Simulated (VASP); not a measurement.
# CsRb3 (I4/mmm) in VASP: single point with r2SCAN

Aim: the single point of CsRb3 with r2SCAN.

Program: VASP 6.6.1. These are calculated values, not measurements. Logs are shortened: lines on timing, memory, paths and dates and some standing lists are left out, and cuts for length are marked.

### 1 The structure

Symmetry: I4/mmm, No. 139, tetragonal system. The conventional cell has a = 7.403 Å, b = 7.403 Å, c = 14.835 Å, α = 90.00°, β = 90.00°, γ = 90.00°.

The cell comes from a database or a generator and needn't be the stable form of this composition.

### 2 Single point, r2SCAN

Contents of POSCAR:

```
CsRb3
1.0
   -3.7012650600      3.7012650600      7.4176897000
    3.7012650600     -3.7012650600      7.4176897000
    3.7012650600      3.7012650600     -7.4176897000
Cs Rb
1 3
Direct
    0.0000000000      0.0000000000      0.0000000000
    0.7500000000      0.2500000000      0.5000000000
    0.2500000000      0.7500000000      0.5000000000
    0.5000000000      0.5000000000      0.0000000000
```

Contents of INCAR.step1:

```
SYSTEM = CsRb3
PREC = Accurate ; ENCUT = 520
ISMEAR = 0 ; SIGMA = 0.1
LREAL = .False. ; LASPH = .True.
NELM = 100 ; NBANDS = 26
GGA = PE ; ALGO = Normal
EDIFF = 1E-4 ; LWAVE = .True.
LCHARG = .False.
```

Contents of INCAR.step2:

```
SYSTEM = CsRb3
PREC = Accurate ; ENCUT = 520
EDIFF = 1E-6 ; ISMEAR = 0
SIGMA = 0.1 ; LREAL = .False.
LASPH = .True. ; NELM = 100
ALGO = Normal ; ISIF = 2
LWAVE = .False. ; LCHARG = .False.
METAGGA = R2SCAN ; LMIXTAU = .True.
NBANDS = 26 ; ISTART = 1
```

Contents of KPOINTS:

```
regular mesh
0
Gamma
  4 4 4
  0 0 0
```

Potentials or basis: VASP PAW PBE potentials, release 64 (Cs_sv, Rb_sv).

Run with:

```bash
$ cat potpaw_PBE.64/Cs_sv/POTCAR potpaw_PBE.64/Rb_sv/POTCAR > POTCAR
$ cp INCAR.step1 INCAR
$ mpirun -np 1 vasp_std > vasp.out
$ cp INCAR.step2 INCAR
$ mpirun -np 1 vasp_std > vasp.out
```

OUTCAR:

```text
SYSTEM = CsRb3
   PREC = Accurate
   ENCUT = 520
   EDIFF = 1E-6
   ISMEAR = 0
   LREAL = .False.
   LASPH = .True.
   NELM = 100
   ISIF = 2
   METAGGA = R2SCAN
   ISTART = 1

 ion  position               nearest neighbor table
   1  0.000  0.000  0.000-
   2  0.750  0.250  0.500-   3 5.23   3 5.23   3 5.23   3 5.23   4 5.24   4 5.24   4 5.24   4 5.24

   3  0.250  0.750  0.500-   2 5.23   2 5.23   2 5.23   2 5.23   4 5.24   4 5.24   4 5.24   4 5.24

   4  0.500  0.500  0.000-   3 5.24   2 5.24   2 5.24   3 5.24   2 5.24   3 5.24   3 5.24   2 5.24

  LATTYP: Found a body centered tetragonal cell.
 ALAT       =     7.4025301200
 C/A-ratio  =     2.0040957834

  Lattice vectors:

 A1 = (  -3.7012650600,   3.7012650600,   7.4176897000)
 A2 = (   3.7012650600,  -3.7012650600,   7.4176897000)
 A3 = (   3.7012650600,   3.7012650600,  -7.4176897000)

Analysis of symmetry for initial positions (statically):
=====================================================================
 Subroutine PRICEL returns:
 Original cell was already a primitive cell.

 Routine SETGRP: Setting up the symmetry group for a
 body centered tetragonal supercell.

 Subroutine GETGRP returns: Found 16 space group operations
 (whereof 16 operations were pure point group operations)
 out of a pool of 16 trial point group operations.

The static configuration has the point symmetry D_4h.

Analysis of symmetry for dynamics (positions and initial velocities):
=====================================================================
 Subroutine PRICEL returns:
 Original cell was already a primitive cell.

 Routine SETGRP: Setting up the symmetry group for a
 body centered tetragonal supercell.

 Subroutine GETGRP returns: Found 16 space group operations
 (whereof 16 operations were pure point group operations)
 out of a pool of 16 trial point group operations.

The dynamic configuration has the point symmetry D_4h.

 Subroutine INISYM returns: Found 16 space group operations
 (whereof 16 operations are pure point group operations),
 and found     1 'primitive' translations

----------------------------------------------------------------------------------------

                                     Primitive cell

  volume of cell :     406.4705

  direct lattice vectors                    reciprocal lattice vectors
    -3.701265060  3.701265060  7.417689700     0.000000000  0.135088947  0.067406432
     3.701265060 -3.701265060  7.417689700     0.135088947  0.000000000  0.067406432
     3.701265060  3.701265060 -7.417689700     0.135088947  0.135088947  0.000000000

  length of vectors
     9.078592764  9.078592764  9.078592764     0.150972351  0.150972351  0.191044621

  position of ions in fractional coordinates (direct lattice)
     0.000000000  0.000000000  0.000000000
     0.750000000  0.250000000  0.500000000
     0.250000000  0.750000000  0.500000000
     0.500000000  0.500000000  0.000000000

  ion indices of the primitive-cell ions
   primitive index   ion index
                 1           1
                 2           2
                 3           3
                 4           4

----------------------------------------------------------------------------------------

 KPOINTS: regular mesh

Automatic generation of k-mesh.
 Grid dimensions read from file:
 generate k-points for:    4    4    4

 Generating k-lattice:

  Cartesian coordinates                     Fractional coordinates (reciprocal lattice)
     0.000000000  0.033772237  0.016851608     0.250000000  0.000000000 -0.000000000
     0.033772237  0.000000000  0.016851608     0.000000000  0.250000000 -0.000000000
     0.033772237  0.033772237  0.000000000     0.000000000  0.000000000  0.250000000

  Length of vectors
     0.037743088  0.037743088  0.047761155

  Shift w.r.t. Gamma in fractional coordinates (k-lattice)
     0.000000000  0.000000000  0.000000000

 Subroutine IBZKPT returns following result:
 ===========================================

 Found     13 irreducible k-points:

 Following reciprocal coordinates:
            Coordinates               Weight
  0.000000  0.000000  0.000000      1.000000
  0.250000  0.000000 -0.000000      8.000000
  0.500000  0.000000 -0.000000      4.000000
  0.250000  0.250000 -0.000000      8.000000
  0.500000  0.250000  0.000000     16.000000
 -0.250000  0.250000  0.000000      4.000000
  0.500000  0.500000 -0.000000      2.000000
  0.250000  0.250000  0.250000      2.000000
 -0.250000  0.250000  0.250000      4.000000
  0.500000  0.500000  0.250000      4.000000
 -0.250000  0.500000  0.250000      8.000000
 -0.250000 -0.250000  0.250000      2.000000
  0.500000  0.500000  0.500000      1.000000
   k-points           NKPTS =     13   k-points in BZ     NKDIM =     13   number of bands    NBANDS=     26
   number of dos      NEDOS =    301   number of ions     NIONS =      4
   total plane-waves  NPLWV = 343000
   dimension x,y,z NGX =    70 NGY =   70 NGZ =   70
   dimension x,y,z NGXF=   140 NGYF=  140 NGZF=  140
   ions per type =               1   3
   NGX,Y,Z   is equivalent  to a cutoff of  12.82, 12.82, 12.82 a.u.
   NGXF,Y,Z  is equivalent  to a cutoff of  25.64, 25.64, 25.64 a.u.
 SYSTEM =  CsRb3
   PREC   = accura    normal or accurate (medium, high low for compatibility)
   ISTART =      1    job   : 0-new  1-cont  2-samecut
   ICHARG =      0    charge: 1-file 2-atom 10-const
   ISPIN  =      1    spin polarized calculation?
   LNONCOLLINEAR =      F non collinear calculations
   LSORBIT =      F    spin-orbit coupling
   LASPH  =      T    aspherical Exc in radial PAW
   ENCUT  =  520.0 eV  38.22 Ry    6.18 a.u.  16.88 16.88 16.88*2*pi/ulx,y,z
   NELM   =    100;   NELMIN=  2; NELMDL=  0     # of ELM steps
   EDIFF  = 0.1E-05   stopping-criterion for ELM
   LREAL  =      F    real-space projection
   EDIFFG = 0.1E-04   stopping-criterion for IOM
   NSW    =      0    number of steps for IOM
   IBRION =     -1    ionic relax: 0-MD 1-quasi-New 2-CG
   NFREE  =      0    steps in history (QN), initial steepest desc. (CG)
   ISIF   =      2    stress and relaxation
   ISYM   =      2    0-nonsym 1-usesym 2-fastsym
   POTIM  = 0.5000    time-step for ionic-motion
   TEBEG  =    0.0;   TEEND  =   0.0 temperature during run
   PSTRESS=    0.0 pullay stress
   NELECT =      36.0000    total number of electrons
   NUPDOWN=      -1.0000    fix difference up-down
   EMIN   =  10.00;   EMAX   =-10.00  energy-range for DOS
   EFERMI =   0.00;   METHOD = LEGACY
   ISMEAR =     0;   SIGMA  =   0.10  broadening in eV -4-tet -1-fermi 0-gaus
   EFERMI_NEDOS =   21; number of points for ismear=-14 and -15
   IALGO  =     38    algorithm
   IMIX   =      4    mixing-type and parameters
     AMIX     =   0.40;   BMIX     =  1.00
     AMIX_MAG =   1.60;   BMIX_MAG =  1.00
  volume/ion in A,a.u.               =     101.62       685.75
  Fermi-wavevector in a.u.,A,eV,Ry     =   0.729736  1.379002  7.245309  0.532515
  Thomas-Fermi vector in A             =   1.821532
   LORBIT       =      0    0 simple, 1 ext, 2 COOP (PROOUT), +10 PAW based schemes
   METAGGA = R2SCAN    functional components
   LHFCALC =     F    Hartree Fock is set to
   AEXX    =    0.0000 exact exchange contribution
   IVDW    =     0    specifies the selected vdW correction
   LEPSILON=     F    determine dielectric tensor
   LRPA    =     F    only Hartree local field effects (RPA)
 non-spin polarized calculation
 Gauss-broadening in eV      SIGMA  =   0.10
  energy-cutoff  :      520.00
  volume of cell :      406.47
 maximum number of plane-waves:     10992
 NGX is ok and might be reduce to    70
   NGX = 33   NGY = 33   NGZ = 33

 number of electron      36.0000000 magnetization

 Free energy of the ion-electron system (eV)
  ---------------------------------------------------
  ext. energy  EPLUGINS =         0.00000000
  ---------------------------------------------------
  free energy    TOTEN  =       -66.78111575 eV

  energy without entropy =      -66.76566510  energy(sigma->0) =      -66.77339042

 E-fermi :   0.1577     XC(G=0):  -5.5817

 val. band max:        0.1325720533   @ k =   0.5000   0.5000   0.2500
 cond. band min:       0.1839850816   @ k =   0.5000   0.5000   0.2500
 fundamental gap:      0.0514130283
 Fermi energy:         0.1576834048

 k-point     1 :       0.0000    0.0000    0.0000
  band No.  band energies     occupation
      1     -30.0230      2.00000
      2     -30.0211      2.00000
      3     -30.0145      2.00000
      4     -24.6590      2.00000
      5     -13.5734      2.00000
      6     -13.5668      2.00000
[... 18 lines left out ...]
     25       1.7819      0.00000
     26       1.8342      0.00000

 k-point     2 :       0.2500    0.0000   -0.0000
  band No.  band energies     occupation
      1     -30.0227      2.00000
      2     -30.0214      2.00000
      3     -30.0146      2.00000
      4     -24.6590      2.00000
      5     -13.5712      2.00000
      6     -13.5660      2.00000
[... 18 lines left out ...]
     25       1.9706      0.00000
     26       1.9716      0.00000

 k-point     3 :       0.5000    0.0000   -0.0000
  band No.  band energies     occupation
      1     -30.0220      2.00000
      2     -30.0220      2.00000
      3     -30.0146      2.00000
      4     -24.6590      2.00000
      5     -13.5705      2.00000
      6     -13.5620      2.00000
[... 18 lines left out ...]
     25       2.0718      0.00000
     26       2.4899      0.00000

 k-point     4 :       0.2500    0.2500   -0.0000
  band No.  band energies     occupation
      1     -30.0224      2.00000
      2     -30.0216      2.00000
      3     -30.0146      2.00000
      4     -24.6590      2.00000
      5     -13.5736      2.00000
      6     -13.5697      2.00000
[... 18 lines left out ...]
     25       2.3104      0.00000
     26       2.3828      0.00000

 k-point     5 :       0.5000    0.2500    0.0000
  band No.  band energies     occupation
      1     -30.0220      2.00000
      2     -30.0220      2.00000
      3     -30.0147      2.00000
      4     -24.6590      2.00000
      5     -13.5734      2.00000
      6     -13.5714      2.00000
[... 18 lines left out ...]
     25       2.1889      0.00000
     26       2.7432      0.00000

 k-point     6 :      -0.2500    0.2500    0.0000
  band No.  band energies     occupation
      1     -30.0225      2.00000
      2     -30.0216      2.00000
      3     -30.0146      2.00000
      4     -24.6590      2.00000
      5     -13.5758      2.00000
      6     -13.5678      2.00000
[... 18 lines left out ...]
     25       2.4213      0.00000
     26       2.4563      0.00000

 k-point     7 :       0.5000    0.5000   -0.0000
  band No.  band energies     occupation
      1     -30.0220      2.00000
      2     -30.0220      2.00000
      3     -30.0147      2.00000
      4     -24.6590      2.00000
      5     -13.5796      2.00000
      6     -13.5744      2.00000
[... 18 lines left out ...]
     25       2.1637      0.00000
     26       2.3825      0.00000

 k-point     8 :       0.2500    0.2500    0.2500
  band No.  band energies     occupation
      1     -30.0220      2.00000
      2     -30.0220      2.00000
      3     -30.0147      2.00000
      4     -24.6590      2.00000
      5     -13.5793      2.00000
      6     -13.5713      2.00000
[... 18 lines left out ...]
     25       2.7650      0.00000
     26       3.0517      0.00000

 k-point     9 :      -0.2500    0.2500    0.2500
  band No.  band energies     occupation
      1     -30.0220      2.00000
      2     -30.0220      2.00000
      3     -30.0146      2.00000
      4     -24.6590      2.00000
      5     -13.5685      2.00000
      6     -13.5645      2.00000
[... 18 lines left out ...]
     25       2.2669      0.00000
     26       2.2909      0.00000

 k-point    10 :       0.5000    0.5000    0.2500
  band No.  band energies     occupation
      1     -30.0224      2.00000
      2     -30.0216      2.00000
      3     -30.0147      2.00000
      4     -24.6590      2.00000
      5     -13.5759      2.00000
      6     -13.5646      2.00000
[... 18 lines left out ...]
     25       2.0079      0.00000
     26       2.2381      0.00000

 k-point    11 :      -0.2500    0.5000    0.2500
  band No.  band energies     occupation
      1     -30.0226      2.00000
      2     -30.0214      2.00000
      3     -30.0147      2.00000
      4     -24.6590      2.00000
      5     -13.5709      2.00000
      6     -13.5701      2.00000
[... 18 lines left out ...]
     25       2.1099      0.00000
     26       2.4658      0.00000

 k-point    12 :      -0.2500   -0.2500    0.2500
  band No.  band energies     occupation
      1     -30.0229      2.00000
      2     -30.0211      2.00000
      3     -30.0146      2.00000
      4     -24.6590      2.00000
      5     -13.5718      2.00000
      6     -13.5718      2.00000
[... 18 lines left out ...]
     25       1.9865      0.00000
     26       2.0961      0.00000

 k-point    13 :       0.5000    0.5000    0.5000
  band No.  band energies     occupation
      1     -30.0228      2.00000
      2     -30.0211      2.00000
      3     -30.0147      2.00000
      4     -24.6590      2.00000
      5     -13.5750      2.00000
      6     -13.5750      2.00000
[... 18 lines left out ...]
     25       2.2932      0.00000
     26       2.6942      0.00000

------------------------ aborting loop because EDIFF is reached ----------------------------------------

  FORCE on cell =-STRESS in cart. coord.  units (eV):
  Direction    XX          YY          ZZ          XY          YZ          ZX
  --------------------------------------------------------------------------------------
  -------------------------------------------------------------------------------------
  Total        0.0724474      0.0724474     -0.1862845      0.0000000     -0.0000000      0.0000000
  in kB        0.2855644      0.2855644     -0.7342742      0.0000000     -0.0000000      0.0000000
  external PRESSURE =      -0.0543818 kB  Pullay stress =       0.0000000 kB

 VOLUME and BASIS-vectors are now :
 -----------------------------------------------------------------------------
  energy-cutoff  :      520.00
  volume of cell :      406.47
      direct lattice vectors                 reciprocal lattice vectors
    -3.701265060  3.701265060  7.417689700     0.000000000  0.135088947  0.067406432
     3.701265060 -3.701265060  7.417689700     0.135088947  0.000000000  0.067406432
     3.701265060  3.701265060 -7.417689700     0.135088947  0.135088947  0.000000000

 POSITION                                       TOTAL-FORCE (eV/Angst)
 -----------------------------------------------------------------------------------
      0.00000      0.00000      0.00000         0.000000     -0.000000     -0.000000
      0.00000      3.70127      3.70884         0.000000     -0.000000      0.000000
      3.70127      0.00000      3.70884        -0.000000      0.000000      0.000000
      0.00000      0.00000      7.41769         0.000000     -0.000000     -0.000000
 -----------------------------------------------------------------------------------
    total drift:                               -0.000000     -0.000000      0.000000

  FREE ENERGIE OF THE ION-ELECTRON SYSTEM (eV)
  ---------------------------------------------------
  free  energy   TOTEN  =       -66.7811157456 eV

  energy  without entropy=      -66.7656650951  energy(sigma->0) =      -66.77339042
```

Wall time 9.6 min (1 thread of Intel Xeon Platinum 8488C (Sapphire Rapids), shared host); peak memory 0.8 GiB.

Results:

* Free energy: -66.7811 eV
* Pressure: 0.0 GPa
* Band gap on the k mesh: none (metal or under the smearing width)

Caveat: the PAW data sets were made with another functional, which shifts forces and pressure a little.
